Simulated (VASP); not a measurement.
# MgZrF6 (I4mm) in VASP: single point with PBEsol

Aim: the single point of MgZrF6 with PBEsol.

All numbers are computed with VASP 6.6.1; they aren't measurements. Logs are shortened: lines on timing, memory, paths and dates and some standing lists are left out, and cuts for length are marked.

## (1) The cell of the first run

It takes space group I4mm (No. 107, tetragonal). Conventional cell: a = 5.640 Å, b = 5.640 Å, c = 7.976 Å, α = 90.00°, β = 90.00°, γ = 90.00°. Mg (site symmetry 4mm) has 6 F at 1.98 to 2.35 Å within 2.6 Å. Zr (site symmetry 4mm) has 6 F at 1.64 to 2.01 Å within 2.2 Å. F (site symmetry 4mm) has 1 Mg at 1.98 Å and 1 Zr at 2.01 Å within 2.6 Å. Within 2.2 Å of F (site symmetry 4mm) lie 1 Zr at 1.64 Å. Within 2.6 Å of F (site symmetry m) lie 1 Mg at 1.98 Å and 1 Zr at 2.01 Å and 1 F at 2.60 Å.

## (2) Single point, PBEsol (one atom moved)

Input file INCAR:

```
PREC     = Accurate       # precision mode
ENCUT    = 520            # plane-wave cutoff, eV
EDIFF    = 1E-7           # SCF threshold, eV
ISMEAR   = 0              # smearing method
SIGMA    = 0.02           # smearing width, eV
LREAL    = False          # projectors in reciprocal space
LASPH    = True           # aspherical terms in the spheres
NELM     = 100            # most SCF steps
ALGO     = Normal         # electronic algorithm
ISIF     = 2              # what is computed and relaxed
LWAVE    = False          # write WAVECAR
LCHARG   = False          # write CHGCAR
GGA      = PS             # functional
NBANDS   = 38             # bands
```

Input file KPOINTS:

```
regular mesh
0
Gamma
  6 6 6
```

Input file POSCAR:

```
MgZrF6
1.0
    0.0000000000      3.9880165500      3.9880165500
    3.9880165500      0.0000000000      3.9880165500
    3.9880165500      3.9880165500      0.0000000000
Mg Zr F
1 1 6
Direct
    0.5000000000      0.5000000000      0.5000000000
    0.0000000000      0.0000000000      0.0000000000
    0.7476230800      0.2523769200      0.2523769200
    0.2053610670      0.7946389330      0.7946389330
    0.2523769200      0.7476230800      0.2523769200
    0.7476230800      0.2523769200      0.7476230800
    0.2523769200      0.2523769200      0.7476230800
    0.7476230800      0.7476230800      0.2523769200
```

Potentials or basis: VASP PAW PBE potentials, release 64 (Mg, Zr_sv, F).

Launch:

```bash
> cat potpaw_PBE.64/Mg/POTCAR potpaw_PBE.64/Zr_sv/POTCAR potpaw_PBE.64/F/POTCAR > POTCAR
> mpirun -np 1 vasp_std > vasp.out
```

OUTCAR:

```text
PREC = Accurate
   ENCUT = 520
   EDIFF = 1E-7
   ISMEAR = 0
   LREAL = False
   LASPH = True
   NELM = 100
   ISIF = 2
   GGA = PS

 ion  position               nearest neighbor table
   1  0.500  0.500  0.500-   3 1.98   5 1.98   6 1.98   7 1.98   8 1.98   4 2.35
   2  0.000  0.000  0.000-   4 1.64   3 2.01   5 2.01   6 2.01   7 2.01   8 2.01
   3  0.748  0.252  0.252-   1 1.98   2 2.01
   4  0.205  0.795  0.795-   2 1.64   1 2.35
   5  0.252  0.748  0.252-   1 1.98   2 2.01
   6  0.748  0.252  0.748-   1 1.98   2 2.01
   7  0.252  0.252  0.748-   1 1.98   2 2.01
   8  0.748  0.748  0.252-   1 1.98   2 2.01

  LATTYP: Found a face centered cubic cell.
 ALAT       =     7.9760331000

  Lattice vectors:

 A1 = (   0.0000000000,   3.9880165500,   3.9880165500)
 A2 = (   3.9880165500,   0.0000000000,   3.9880165500)
 A3 = (   3.9880165500,   3.9880165500,   0.0000000000)

Analysis of symmetry for initial positions (statically):
=====================================================================
 Subroutine PRICEL returns:
 Original cell was already a primitive cell.

 Routine SETGRP: Setting up the symmetry group for a
 face centered cubic supercell.

 Subroutine GETGRP returns: Found  8 space group operations
 (whereof  8 operations were pure point group operations)
 out of a pool of 48 trial point group operations.

The static configuration has the point symmetry C_4v.

Analysis of symmetry for dynamics (positions and initial velocities):
=====================================================================
 Subroutine PRICEL returns:
 Original cell was already a primitive cell.

 Routine SETGRP: Setting up the symmetry group for a
 face centered cubic supercell.

 Subroutine GETGRP returns: Found  8 space group operations
 (whereof  8 operations were pure point group operations)
 out of a pool of 48 trial point group operations.

The dynamic configuration has the point symmetry C_4v.

 Subroutine INISYM returns: Found  8 space group operations
 (whereof  8 operations are pure point group operations),
 and found     1 'primitive' translations

[... 104 lines left out ...]
   ENCUT  =  520.0 eV  38.22 Ry    6.18 a.u.  10.49 10.49 10.49*2*pi/ulx,y,z
   NELM   =    100;   NELMIN=  2; NELMDL= -5     # of ELM steps
   EDIFF  = 0.1E-06   stopping-criterion for ELM
   LREAL  =      F    real-space projection
   EDIFFG = 0.1E-05   stopping-criterion for IOM
   NSW    =      0    number of steps for IOM
   IBRION =     -1    ionic relax: 0-MD 1-quasi-New 2-CG
   NFREE  =      0    steps in history (QN), initial steepest desc. (CG)
   ISIF   =      2    stress and relaxation
   ISYM   =      2    0-nonsym 1-usesym 2-fastsym
   POTIM  = 0.5000    time-step for ionic-motion
   TEBEG  =    0.0;   TEEND  =   0.0 temperature during run
   PSTRESS=    0.0 pullay stress
   NELECT =      56.0000    total number of electrons
   NUPDOWN=      -1.0000    fix difference up-down
   EMIN   =  10.00;   EMAX   =-10.00  energy-range for DOS
   EFERMI =   0.00;   METHOD = LEGACY
   ISMEAR =     0;   SIGMA  =   0.02  broadening in eV -4-tet -1-fermi 0-gaus
   EFERMI_NEDOS =   21; number of points for ismear=-14 and -15
   IALGO  =     38    algorithm
   IMIX   =      4    mixing-type and parameters
     AMIX     =   0.40;   BMIX     =  1.00
     AMIX_MAG =   1.60;   BMIX_MAG =  1.00
  volume/ion in A,a.u.               =      15.86       107.01
  Fermi-wavevector in a.u.,A,eV,Ry     =   1.246533  2.355606 21.141349  1.553845
  Thomas-Fermi vector in A             =   2.380706
   LORBIT       =      0    0 simple, 1 ext, 2 COOP (PROOUT), +10 PAW based schemes
   GGA     = PS    functional components
   LHFCALC =     F    Hartree Fock is set to
   AEXX    =    0.0000 exact exchange contribution
   IVDW    =     0    specifies the selected vdW correction
   LEPSILON=     F    determine dielectric tensor
   LRPA    =     F    only Hartree local field effects (RPA)
 non-spin polarized calculation
 Gauss-broadening in eV      SIGMA  =   0.02
  energy-cutoff  :      520.00
  volume of cell :      126.85
 maximum number of plane-waves:      3479
 NGX is ok and might be reduce to    42
   NGX = 21   NGY = 21   NGZ = 21

 number of electron      56.0000011 magnetization

 Free energy of the ion-electron system (eV)
  ---------------------------------------------------
  ext. energy  EPLUGINS =         0.00000000
  ---------------------------------------------------
  free energy    TOTEN  =       -49.95729507 eV

  energy without entropy =      -49.95729507  energy(sigma->0) =      -49.95729507

 E-fermi :  -2.4936     XC(G=0):  -8.2136

 val. band max:       -2.7001231853   @ k =   0.0000   0.0000   0.0000
 cond. band min:       4.4471930624   @ k =   0.0000   0.0000   0.0000
 fundamental gap:      7.1473162477
 Fermi energy:        -2.4935519901

 k-point     1 :       0.0000    0.0000    0.0000
  band No.  band energies     occupation
      1     -48.2757      2.00000
      2     -29.5353      2.00000
      3     -26.8798      2.00000
      4     -26.8798      2.00000
      5     -22.8428      2.00000
      6     -22.6564      2.00000
[... 973 lines left out ...]
     37      11.1352      0.00000
     38      11.2667      0.00000

 [... further k-points ...]

------------------------ aborting loop because EDIFF is reached ----------------------------------------

  FORCE on cell =-STRESS in cart. coord.  units (eV):
  Direction    XX          YY          ZZ          XY          YZ          ZX
  --------------------------------------------------------------------------------------
  -------------------------------------------------------------------------------------
  Total       26.3128738      1.2639329      1.2639329      0.0000000     -0.0000000     -0.0000000
  in kB      332.3364784     15.9637077     15.9637077      0.0000000     -0.0000000     -0.0000000
  external PRESSURE =     121.4212979 kB  Pullay stress =       0.0000000 kB

 VOLUME and BASIS-vectors are now :
 -----------------------------------------------------------------------------
  energy-cutoff  :      520.00
  volume of cell :      126.85
      direct lattice vectors                 reciprocal lattice vectors
     0.000000000  3.988016550  3.988016550    -0.125375608  0.125375608  0.125375608
     3.988016550  0.000000000  3.988016550     0.125375608 -0.125375608  0.125375608
     3.988016550  3.988016550  0.000000000     0.125375608  0.125375608 -0.125375608

 POSITION                                       TOTAL-FORCE (eV/Angst)
 -----------------------------------------------------------------------------------
      3.98802      3.98802      3.98802        -0.566293      0.000000     -0.000000
      0.00000      0.00000      0.00000        13.716334      0.000000     -0.000000
      2.01297      3.98802      3.98802         1.286794      0.000000     -0.000000
      6.33807      3.98802      3.98802       -15.491104      0.000000     -0.000000
      3.98802      2.01297      3.98802         0.263567      0.693987     -0.000000
      3.98802      5.96307      3.98802         0.263567     -0.693987     -0.000000
      3.98802      3.98802      2.01297         0.263567      0.000000      0.693987
      3.98802      3.98802      5.96307         0.263567      0.000000     -0.693987
 -----------------------------------------------------------------------------------
    total drift:                               -0.000219      0.000000      0.000001

  FREE ENERGIE OF THE ION-ELECTRON SYSTEM (eV)
  ---------------------------------------------------
  free  energy   TOTEN  =       -49.9572950714 eV

  energy  without entropy=      -49.9572950714  energy(sigma->0) =      -49.95729507
```

Run time: 84 s. Hardware: 1 thread of Intel Xeon 6975P-C (Granite Rapids), shared host; peak memory 0.33 GiB.

Results:

```
Free energy            : -49.9573 eV
Pressure               : 12.1 GPa
Largest force          : 15.491 eV/Å
Band gap on the k mesh : 7.15 eV
```

Forces in eV/Å, atoms in the order of the input:
```
Mg   -0.566   0.000   0.000
Zr   13.716   0.000   0.000
F     1.287   0.000   0.000
F   -15.491   0.000   0.000
F     0.264   0.694   0.000
F     0.264  -0.694   0.000
F     0.264   0.000   0.694
F     0.264   0.000  -0.694
```

Stress tensor (GPa, compression positive):
```
33.23  0.00  0.00
 0.00  1.60  0.00
 0.00  0.00  1.60
```

Caveat: the cell differs from its parent crystal (one atom moved); the cell stands under pressure; the PAW data sets were made with another functional, which shifts forces and pressure a little. A k mesh can miss the band edges.
